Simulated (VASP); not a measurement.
# LiBH4 (F-43m) in VASP: a series of runs

Runs on LiBH4. Level: PBEsol. Tasks: single point.

All numbers are computed with VASP 6.6.1; they aren't measurements. Logs are shortened: lines on timing, memory, paths and dates and some standing lists are left out, and cuts for length are marked.

## (1) The cell of the first run

It takes space group F-43m (No. 216, cubic). Conventional cell: a = 5.554 Å, b = 5.554 Å, c = 5.554 Å, α = 90.00°, β = 90.00°, γ = 90.00°. Within 3.0 Å of Li (site symmetry -43m) lie 12 H at 2.31 Å and 6 B at 2.78 Å. Within 1.6 Å of B (site symmetry -43m) lie 4 H at 1.19 Å. H (site symmetry 3m) has 1 B at 1.19 Å within 1.6 Å.

## (2) Single point, PBEsol

Contents of INCAR:

```
SYSTEM = LiBH4
PREC = Accurate
ENCUT = 750
EDIFF = 1E-6
ISMEAR = 0
SIGMA = 0.01
LREAL = .FALSE.
LASPH = .TRUE.
NELM = 120
ALGO = Normal
ISIF = 2
LWAVE = .FALSE.
LCHARG = .FALSE.
GGA = PS
NBANDS = 14
GGA_COMPAT = .FALSE.
```

Contents of KPOINTS:

```
Automatic mesh
0
G
  5 5 5
  0 0 0
```

Contents of POSCAR:

```
LiBH4
1.0
    0.0000000000      2.7770513547      2.7770513547
    2.7770513547      0.0000000000      2.7770513547
    2.7770513547      2.7770513547      0.0000000000
Li B H
1 1 4
Direct
    0.0000000000      0.0000000000      0.0000000000
    0.5000000000      0.5000000000      0.5000000000
    0.3767870000      0.3767870000      0.3767870000
    0.8696400000      0.3767870000      0.3767870000
    0.3767870000      0.3767870000      0.8696400000
    0.3767870000      0.8696400000      0.3767870000
```

Potentials or basis: VASP PAW PBE potentials, release 64 (Li_sv, B, H).

The run is started by

```
$ cat potpaw_PBE.64/Li_sv/POTCAR potpaw_PBE.64/B/POTCAR potpaw_PBE.64/H/POTCAR > POTCAR
$ mpirun -np 1 vasp_std > vasp.out
```

OUTCAR:

```text
SYSTEM = LiBH4
   PREC = Accurate
   ENCUT = 750
   EDIFF = 1E-6
   ISMEAR = 0
   LREAL = .FALSE.
   LASPH = .TRUE.
   NELM = 120
   ISIF = 2
   GGA = PS

 ion  position               nearest neighbor table
   1  0.000  0.000  0.000-
   2  0.500  0.500  0.500-   3 1.19   4 1.19   5 1.19   6 1.19
   3  0.377  0.377  0.377-   2 1.19
   4  0.870  0.377  0.377-   2 1.19
   5  0.377  0.377  0.870-   2 1.19
   6  0.377  0.870  0.377-   2 1.19

  LATTYP: Found a face centered cubic cell.
 ALAT       =     5.5541027094

  Lattice vectors:

 A1 = (   0.0000000000,   2.7770513547,   2.7770513547)
 A2 = (   2.7770513547,   0.0000000000,   2.7770513547)
 A3 = (   2.7770513547,   2.7770513547,   0.0000000000)

Analysis of symmetry for initial positions (statically):
=====================================================================
 Subroutine PRICEL returns:
 Original cell was already a primitive cell.

 Routine SETGRP: Setting up the symmetry group for a
 face centered cubic supercell.

 Subroutine GETGRP returns: Found 24 space group operations
 (whereof 24 operations were pure point group operations)
 out of a pool of 48 trial point group operations.

The static configuration has the point symmetry T_d .

Analysis of symmetry for dynamics (positions and initial velocities):
=====================================================================
 Subroutine PRICEL returns:
 Original cell was already a primitive cell.

 Routine SETGRP: Setting up the symmetry group for a
 face centered cubic supercell.

 Subroutine GETGRP returns: Found 24 space group operations
 (whereof 24 operations were pure point group operations)
 out of a pool of 48 trial point group operations.

The dynamic configuration has the point symmetry T_d .

 Subroutine INISYM returns: Found 24 space group operations
 (whereof 24 operations are pure point group operations),
 and found     1 'primitive' translations

----------------------------------------------------------------------------------------

                                     Primitive cell

  volume of cell :      42.8333

  direct lattice vectors                    reciprocal lattice vectors
     0.000000000  2.777051355  2.777051355    -0.180047085  0.180047085  0.180047085
     2.777051355  0.000000000  2.777051355     0.180047085 -0.180047085  0.180047085
     2.777051355  2.777051355  0.000000000     0.180047085  0.180047085 -0.180047085

  length of vectors
     3.927343689  3.927343689  3.927343689     0.311850698  0.311850698  0.311850698

  position of ions in fractional coordinates (direct lattice)
     0.000000000  0.000000000  0.000000000
     0.500000000  0.500000000  0.500000000
     0.376787000  0.376787000  0.376787000
     0.869640000  0.376787000  0.376787000
     0.376787000  0.376787000  0.869640000
     0.376787000  0.869640000  0.376787000

  ion indices of the primitive-cell ions
   primitive index   ion index
                 1           1
                 2           2
                 3           3
                 4           4
                 5           5
                 6           6

----------------------------------------------------------------------------------------

 KPOINTS: Automatic mesh

Automatic generation of k-mesh.
 Grid dimensions read from file:
 generate k-points for:    5    5    5

 Generating k-lattice:

  Cartesian coordinates                     Fractional coordinates (reciprocal lattice)
    -0.036009417  0.036009417  0.036009417     0.200000000  0.000000000  0.000000000
     0.036009417 -0.036009417  0.036009417     0.000000000  0.200000000  0.000000000
     0.036009417  0.036009417 -0.036009417     0.000000000  0.000000000  0.200000000

  Length of vectors
     0.062370140  0.062370140  0.062370140

  Shift w.r.t. Gamma in fractional coordinates (k-lattice)
     0.000000000  0.000000000  0.000000000

 Subroutine IBZKPT returns following result:
 ===========================================

 Found     10 irreducible k-points:

 Following reciprocal coordinates:
            Coordinates               Weight
  0.000000  0.000000  0.000000      1.000000
  0.200000  0.000000  0.000000      8.000000
  0.400000  0.000000  0.000000      8.000000
  0.200000  0.200000  0.000000      6.000000
  0.400000  0.200000  0.000000     24.000000
 -0.400000  0.200000  0.000000     24.000000
 -0.200000  0.200000  0.000000     12.000000
  0.400000  0.400000  0.000000      6.000000
 -0.400000  0.400000  0.000000     12.000000
 -0.400000  0.400000  0.200000     24.000000
   k-points           NKPTS =     10   k-points in BZ     NKDIM =     10   number of bands    NBANDS=     14
   number of dos      NEDOS =    301   number of ions     NIONS =      6
   total plane-waves  NPLWV =  46656
   dimension x,y,z NGX =    36 NGY =   36 NGZ =   36
   dimension x,y,z NGXF=    72 NGYF=   72 NGZF=   72
   ions per type =               1   1   4
   NGX,Y,Z   is equivalent  to a cutoff of  15.24, 15.24, 15.24 a.u.
   NGXF,Y,Z  is equivalent  to a cutoff of  30.48, 30.48, 30.48 a.u.
 SYSTEM =  LiBH4
   PREC   = accura    normal or accurate (medium, high low for compatibility)
   ISTART =      0    job   : 0-new  1-cont  2-samecut
   ICHARG =      2    charge: 1-file 2-atom 10-const
   ISPIN  =      1    spin polarized calculation?
   LNONCOLLINEAR =      F non collinear calculations
   LSORBIT =      F    spin-orbit coupling
   LASPH  =      T    aspherical Exc in radial PAW
   ENCUT  =  750.0 eV  55.12 Ry    7.42 a.u.   8.77  8.77  8.77*2*pi/ulx,y,z
   NELM   =    120;   NELMIN=  2; NELMDL= -5     # of ELM steps
   EDIFF  = 0.1E-05   stopping-criterion for ELM
   LREAL  =      F    real-space projection
[... 7 lines left out ...]
   TEBEG  =    0.0;   TEEND  =   0.0 temperature during run
   PSTRESS=    0.0 pullay stress
   NELECT =      10.0000    total number of electrons
   NUPDOWN=      -1.0000    fix difference up-down
   EMIN   =  10.00;   EMAX   =-10.00  energy-range for DOS
   EFERMI =   0.00;   METHOD = LEGACY
   ISMEAR =     0;   SIGMA  =   0.01  broadening in eV -4-tet -1-fermi 0-gaus
   EFERMI_NEDOS =   21; number of points for ismear=-14 and -15
   IALGO  =     38    algorithm
   IMIX   =      4    mixing-type and parameters
     AMIX     =   0.40;   BMIX     =  1.00
     AMIX_MAG =   1.60;   BMIX_MAG =  1.00
  volume/ion in A,a.u.               =       7.14        48.18
  Fermi-wavevector in a.u.,A,eV,Ry     =   1.008047  1.904933 13.825688  1.016159
  Thomas-Fermi vector in A             =   2.140890
   LORBIT       =      0    0 simple, 1 ext, 2 COOP (PROOUT), +10 PAW based schemes
   GGA     = PS    functional components
   LHFCALC =     F    Hartree Fock is set to
   AEXX    =    0.0000 exact exchange contribution
   IVDW    =     0    specifies the selected vdW correction
   LEPSILON=     F    determine dielectric tensor
   LRPA    =     F    only Hartree local field effects (RPA)
 non-spin polarized calculation
 Gauss-broadening in eV      SIGMA  =   0.01
  energy-cutoff  :      750.00
  volume of cell :       42.83
 maximum number of plane-waves:      2008
   NGX = 17   NGY = 17   NGZ = 17

 number of electron      10.0000000 magnetization

 number of electron       9.9999998 magnetization

 Free energy of the ion-electron system (eV)
  ---------------------------------------------------
  ext. energy  EPLUGINS =         0.00000000
  ---------------------------------------------------
  free energy    TOTEN  =       -23.70761159 eV

  energy without entropy =      -23.70761159  energy(sigma->0) =      -23.70761159

 E-fermi :  -1.7462     XC(G=0):  -8.4734

 val. band max:       -1.8394887553   @ k =   0.0000   0.0000   0.0000
 cond. band min:       4.4115849718   @ k =   0.4000   0.4000   0.0000
 fundamental gap:      6.2510737271
 Fermi energy:        -1.7461661912

 k-point     1 :       0.0000    0.0000    0.0000
  band No.  band energies     occupation
      1     -45.2711      2.00000
      2     -10.0290      2.00000
      3      -1.8395      2.00000
      4      -1.8395      2.00000
      5      -1.8395      2.00000
      6       5.9741      0.00000
      7       7.2306      0.00000
      8       7.2306      0.00000
      9       7.2307      0.00000
     10       9.2863      0.00000
     11      11.0850      0.00000
     12      11.0850      0.00000
     13      11.0850      0.00000
     14      12.9557      0.00000

 k-point     2 :       0.2000    0.0000    0.0000
  band No.  band energies     occupation
      1     -45.2708      2.00000
      2      -9.6727      2.00000
      3      -3.0071      2.00000
      4      -1.9647      2.00000
      5      -1.9647      2.00000
      6       5.5386      0.00000
      7       7.2697      0.00000
      8       7.3759      0.00000
      9       7.3759      0.00000
     10      10.1810      0.00000
     11      10.1810      0.00000
     12      10.3578      0.00000
     13      13.2834      0.00000
     14      15.7691      0.00000

 k-point     3 :       0.4000    0.0000    0.0000
  band No.  band energies     occupation
      1     -45.2702      2.00000
      2      -8.8479      2.00000
      3      -4.8526      2.00000
      4      -2.1475      2.00000
      5      -2.1475      2.00000
      6       4.4979      0.00000
      7       6.8420      0.00000
      8       6.8420      0.00000
      9       9.2558      0.00000
     10      10.9423      0.00000
     11      11.9433      0.00000
     12      11.9433      0.00000
     13      15.1492      0.00000
     14      16.3755      0.00000
[... 86 lines left out ...]
 k-point     9 :      -0.4000    0.4000    0.0000
  band No.  band energies     occupation
      1     -45.2698      2.00000
      2      -7.8917      2.00000
      3      -5.5595      2.00000
      4      -3.2740      2.00000
      5      -2.7620      2.00000
      6       4.8475      0.00000
      7       6.1481      0.00000
      8       8.6897      0.00000
      9       9.1962      0.00000
     10      10.3029      0.00000
     11      12.4824      0.00000
     12      13.7543      0.00000
     13      16.6684      0.00000
     14      17.9153      0.00000

 k-point    10 :      -0.4000    0.4000    0.2000
  band No.  band energies     occupation
      1     -45.2699      2.00000
      2      -8.1271      2.00000
      3      -5.2321      2.00000
      4      -3.2774      2.00000
      5      -2.7326      2.00000
      6       5.7944      0.00000
      7       6.4824      0.00000
      8       7.1138      0.00000
      9       8.8626      0.00000
     10      10.5982      0.00000
     11      12.1515      0.00000
     12      13.7629      0.00000
     13      16.0389      0.00000
     14      17.3977      0.00000

------------------------ aborting loop because EDIFF is reached ----------------------------------------

  FORCE on cell =-STRESS in cart. coord.  units (eV):
  Direction    XX          YY          ZZ          XY          YZ          ZX
  --------------------------------------------------------------------------------------
  -------------------------------------------------------------------------------------
  Total        1.3739365      1.3739365      1.3739365      0.0000000     -0.0000000     -0.0000000
  in kB       51.3919992     51.3919992     51.3919992      0.0000000     -0.0000000     -0.0000000
  external PRESSURE =      51.3919992 kB  Pullay stress =       0.0000000 kB

 VOLUME and BASIS-vectors are now :
 -----------------------------------------------------------------------------
  energy-cutoff  :      750.00
  volume of cell :       42.83
      direct lattice vectors                 reciprocal lattice vectors
     0.000000000  2.777051355  2.777051355    -0.180047085  0.180047085  0.180047085
     2.777051355  0.000000000  2.777051355     0.180047085 -0.180047085  0.180047085
     2.777051355  2.777051355  0.000000000     0.180047085  0.180047085 -0.180047085

 POSITION                                       TOTAL-FORCE (eV/Angst)
 -----------------------------------------------------------------------------------
      0.00000      0.00000      0.00000        -0.000000     -0.000000     -0.000000
      2.77705      2.77705      2.77705        -0.000000     -0.000000     -0.000000
      2.09271      2.09271      2.09271        -0.456294     -0.456294     -0.456294
      2.09271      3.46139      3.46139        -0.456294      0.456294      0.456294
      3.46139      3.46139      2.09271         0.456294      0.456294     -0.456294
      3.46139      2.09271      3.46139         0.456294     -0.456294      0.456294
 -----------------------------------------------------------------------------------
    total drift:                               -0.000294     -0.000294     -0.000294

  FREE ENERGIE OF THE ION-ELECTRON SYSTEM (eV)
  ---------------------------------------------------
  free  energy   TOTEN  =       -23.7076115896 eV

  energy  without entropy=      -23.7076115896  energy(sigma->0) =      -23.70761159
```

Run time: 23 s. Hardware: 1 thread of AMD EPYC 7R43 (Zen 3), shared host; peak memory 0.16 GiB.

What came out:

- Free energy: -23.7076 eV
- Pressure: 5.1 GPa
- Largest force: 0.790 eV/Å
- Band gap on the k mesh: 6.25 eV (least direct gap 6.65 eV)

Forces in eV/Å, atoms in the order of the input:
```
Li   0.000  0.000  0.000
B    0.000  0.000  0.000
H   -0.456 -0.456 -0.456
H   -0.456  0.456  0.456
H    0.456  0.456 -0.456
H    0.456 -0.456  0.456
```

Caveat: the cell stands under pressure; the PAW data sets were made with another functional, which shifts forces and pressure a little; an odd mesh through Γ misses points on the zone boundary, where band edges can lie.

## (3) Single point, PBEsol

This run uses another cell than the first one, of 7.35 Å³/atom.

Contents of INCAR:

```
PREC     = Accurate       # precision mode
ENCUT    = 750            # plane-wave cutoff, eV
EDIFF    = 1E-6           # SCF threshold, eV
ISMEAR   = 0              # smearing method
SIGMA    = 0.01           # smearing width, eV
LREAL    = F              # projectors in reciprocal space
LASPH    = T              # aspherical terms in the spheres
NELM     = 120            # most SCF steps
ALGO     = Normal         # electronic algorithm
ISIF     = 2              # what is computed and relaxed
LWAVE    = F              # write WAVECAR
LCHARG   = F              # write CHGCAR
GGA      = PS             # functional
NBANDS   = 14             # bands
GGA_COMPAT= F
```

Contents of KPOINTS:

```
regular mesh
0
Gamma
  5 5 5
```

Edit POSCAR of step 2 so:

```diff
@@ -2,5 +2,5 @@
 1.0
-    0.0000000000      2.7770513547      2.7770513547
-    2.7770513547      0.0000000000      2.7770513547
-    2.7770513547      2.7770513547      0.0000000000
+    0.0000000000      2.8036276236      2.8036276236
+    2.8036276236      0.0000000000      2.8036276236
+    2.8036276236      2.8036276236      0.0000000000
 Li B H
```

Potentials or basis: VASP PAW PBE potentials, release 64 (Li_sv, B, H).

The run is started by

```
$ cat potpaw_PBE.64/Li_sv/POTCAR potpaw_PBE.64/B/POTCAR potpaw_PBE.64/H/POTCAR > POTCAR
$ mpirun -np 1 vasp_std > vasp.out
```

OUTCAR:

```text
PREC = Accurate
   ENCUT = 750
   EDIFF = 1E-6
   ISMEAR = 0
   LREAL = F
   LASPH = T
   NELM = 120
   ISIF = 2
   GGA = PS

 ion  position               nearest neighbor table
   1  0.000  0.000  0.000-
   2  0.500  0.500  0.500-   3 1.20   4 1.20   5 1.20   6 1.20
   3  0.377  0.377  0.377-   2 1.20
   4  0.870  0.377  0.377-   2 1.20
   5  0.377  0.377  0.870-   2 1.20
   6  0.377  0.870  0.377-   2 1.20

[... 359 lines left out ...]
  --------------------------------------------------------------------------------------
  -------------------------------------------------------------------------------------
  Total        0.8602145      0.8602145      0.8602145      0.0000000      0.0000000      0.0000000
  in kB       31.2698907     31.2698907     31.2698907      0.0000000      0.0000000      0.0000000
  external PRESSURE =      31.2698907 kB  Pullay stress =       0.0000000 kB

 VOLUME and BASIS-vectors are now :
 -----------------------------------------------------------------------------
  energy-cutoff  :      750.00
  volume of cell :       44.07
      direct lattice vectors                 reciprocal lattice vectors
     0.000000000  2.803627624  2.803627624    -0.178340374  0.178340374  0.178340374
     2.803627624  0.000000000  2.803627624     0.178340374 -0.178340374  0.178340374
     2.803627624  2.803627624  0.000000000     0.178340374  0.178340374 -0.178340374

 POSITION                                       TOTAL-FORCE (eV/Angst)
 -----------------------------------------------------------------------------------
      0.00000      0.00000      0.00000        -0.000000     -0.000000     -0.000000
      2.80363      2.80363      2.80363        -0.000000     -0.000000     -0.000000
      2.11274      2.11274      2.11274        -0.323237     -0.323237     -0.323237
      2.11274      3.49452      3.49452        -0.323237      0.323237      0.323237
      3.49452      3.49452      2.11274         0.323237      0.323237     -0.323237
      3.49452      2.11274      3.49452         0.323237     -0.323237      0.323237
 -----------------------------------------------------------------------------------
    total drift:                               -0.000295     -0.000295     -0.000295

  FREE ENERGIE OF THE ION-ELECTRON SYSTEM (eV)
  ---------------------------------------------------
  free  energy   TOTEN  =       -23.7397597906 eV

  energy  without entropy=      -23.7397597906  energy(sigma->0) =      -23.73975979
```

OSZICAR:

```text
N       E                     dE             d eps       ncg     rms          rms(c)
DAV:   1     0.142662099136E+02    0.14266E+02   -0.47135E+03   280   0.838E+02
DAV:   2    -0.242795228716E+02   -0.38546E+02   -0.36031E+02   358   0.142E+02
DAV:   3    -0.262813478951E+02   -0.20018E+01   -0.19966E+01   398   0.280E+01
DAV:   4    -0.263313105145E+02   -0.49963E-01   -0.49957E-01   358   0.381E+00
DAV:   5    -0.263316760065E+02   -0.36549E-03   -0.36549E-03   382   0.335E-01    0.770E+00
DAV:   6    -0.242005398851E+02    0.21311E+01   -0.26254E+00   334   0.683E+00    0.388E+00
DAV:   7    -0.237584660194E+02    0.44207E+00   -0.11066E+00   358   0.451E+00    0.123E+00
DAV:   8    -0.237375038198E+02    0.20962E-01   -0.78274E-02   388   0.170E+00    0.195E-01
DAV:   9    -0.237397037898E+02   -0.22000E-02   -0.88182E-03   452   0.532E-01    0.131E-01
DAV:  10    -0.237397251550E+02   -0.21365E-04   -0.12839E-03   340   0.162E-01    0.274E-02
DAV:  11    -0.237397602092E+02   -0.35054E-04   -0.89223E-05   352   0.617E-02    0.137E-02
DAV:  12    -0.237397592458E+02    0.96336E-06   -0.10358E-05   374   0.180E-02    0.385E-03
DAV:  13    -0.237397597906E+02   -0.54478E-06   -0.19005E-06   358   0.734E-03
   1 F= -.23739760E+02 E0= -.23739760E+02  d E =0.000000E+00
```

stdout:

```text
POSCAR found type information on POSCAR LiB H
 POSCAR found :  3 types and       6 ions
 scaLAPACK will be used
 -----------------------------------------------------------------------------
|                                                                             |
|                                                                             |
|     You enforced a specific xc type in the INCAR file but a different       |
|     I HOPE YOU KNOW WHAT YOU ARE DOING!                                     |
|                                                                             |
 -----------------------------------------------------------------------------

 LDA part: xc-table for (Slater+PW92), standard interpolation
 POSCAR, INCAR and KPOINTS ok, starting setup
 FFT: planning ... GRIDC
 FFT: planning ... GRID_SOFT
 FFT: planning ... GRID
 WAVECAR not read
 entering main loop
```

Run time: 22 s. Hardware: 1 thread of AMD EPYC 7R43 (Zen 3), shared host; peak memory 0.15 GiB.

Results:

| Property | Result |
| --- | --- |
| Free energy | -23.7398 eV |
| Pressure | 3.1 GPa |
| Largest force | 0.560 eV/Å |
| Band gap on the k mesh | 6.23 eV (least direct gap 6.56 eV) |

Forces on the atoms (eV/Å):
```
Li   0.000  0.000  0.000
B    0.000  0.000  0.000
H   -0.323 -0.323 -0.323
H   -0.323  0.323  0.323
H    0.323  0.323 -0.323
H    0.323 -0.323  0.323
```

Caveat: the cell stands under pressure; the PAW data sets were made with another functional, which shifts forces and pressure a little; an odd mesh through Γ misses points on the zone boundary, where band edges can lie.

(Continued in part 2 of 2.)
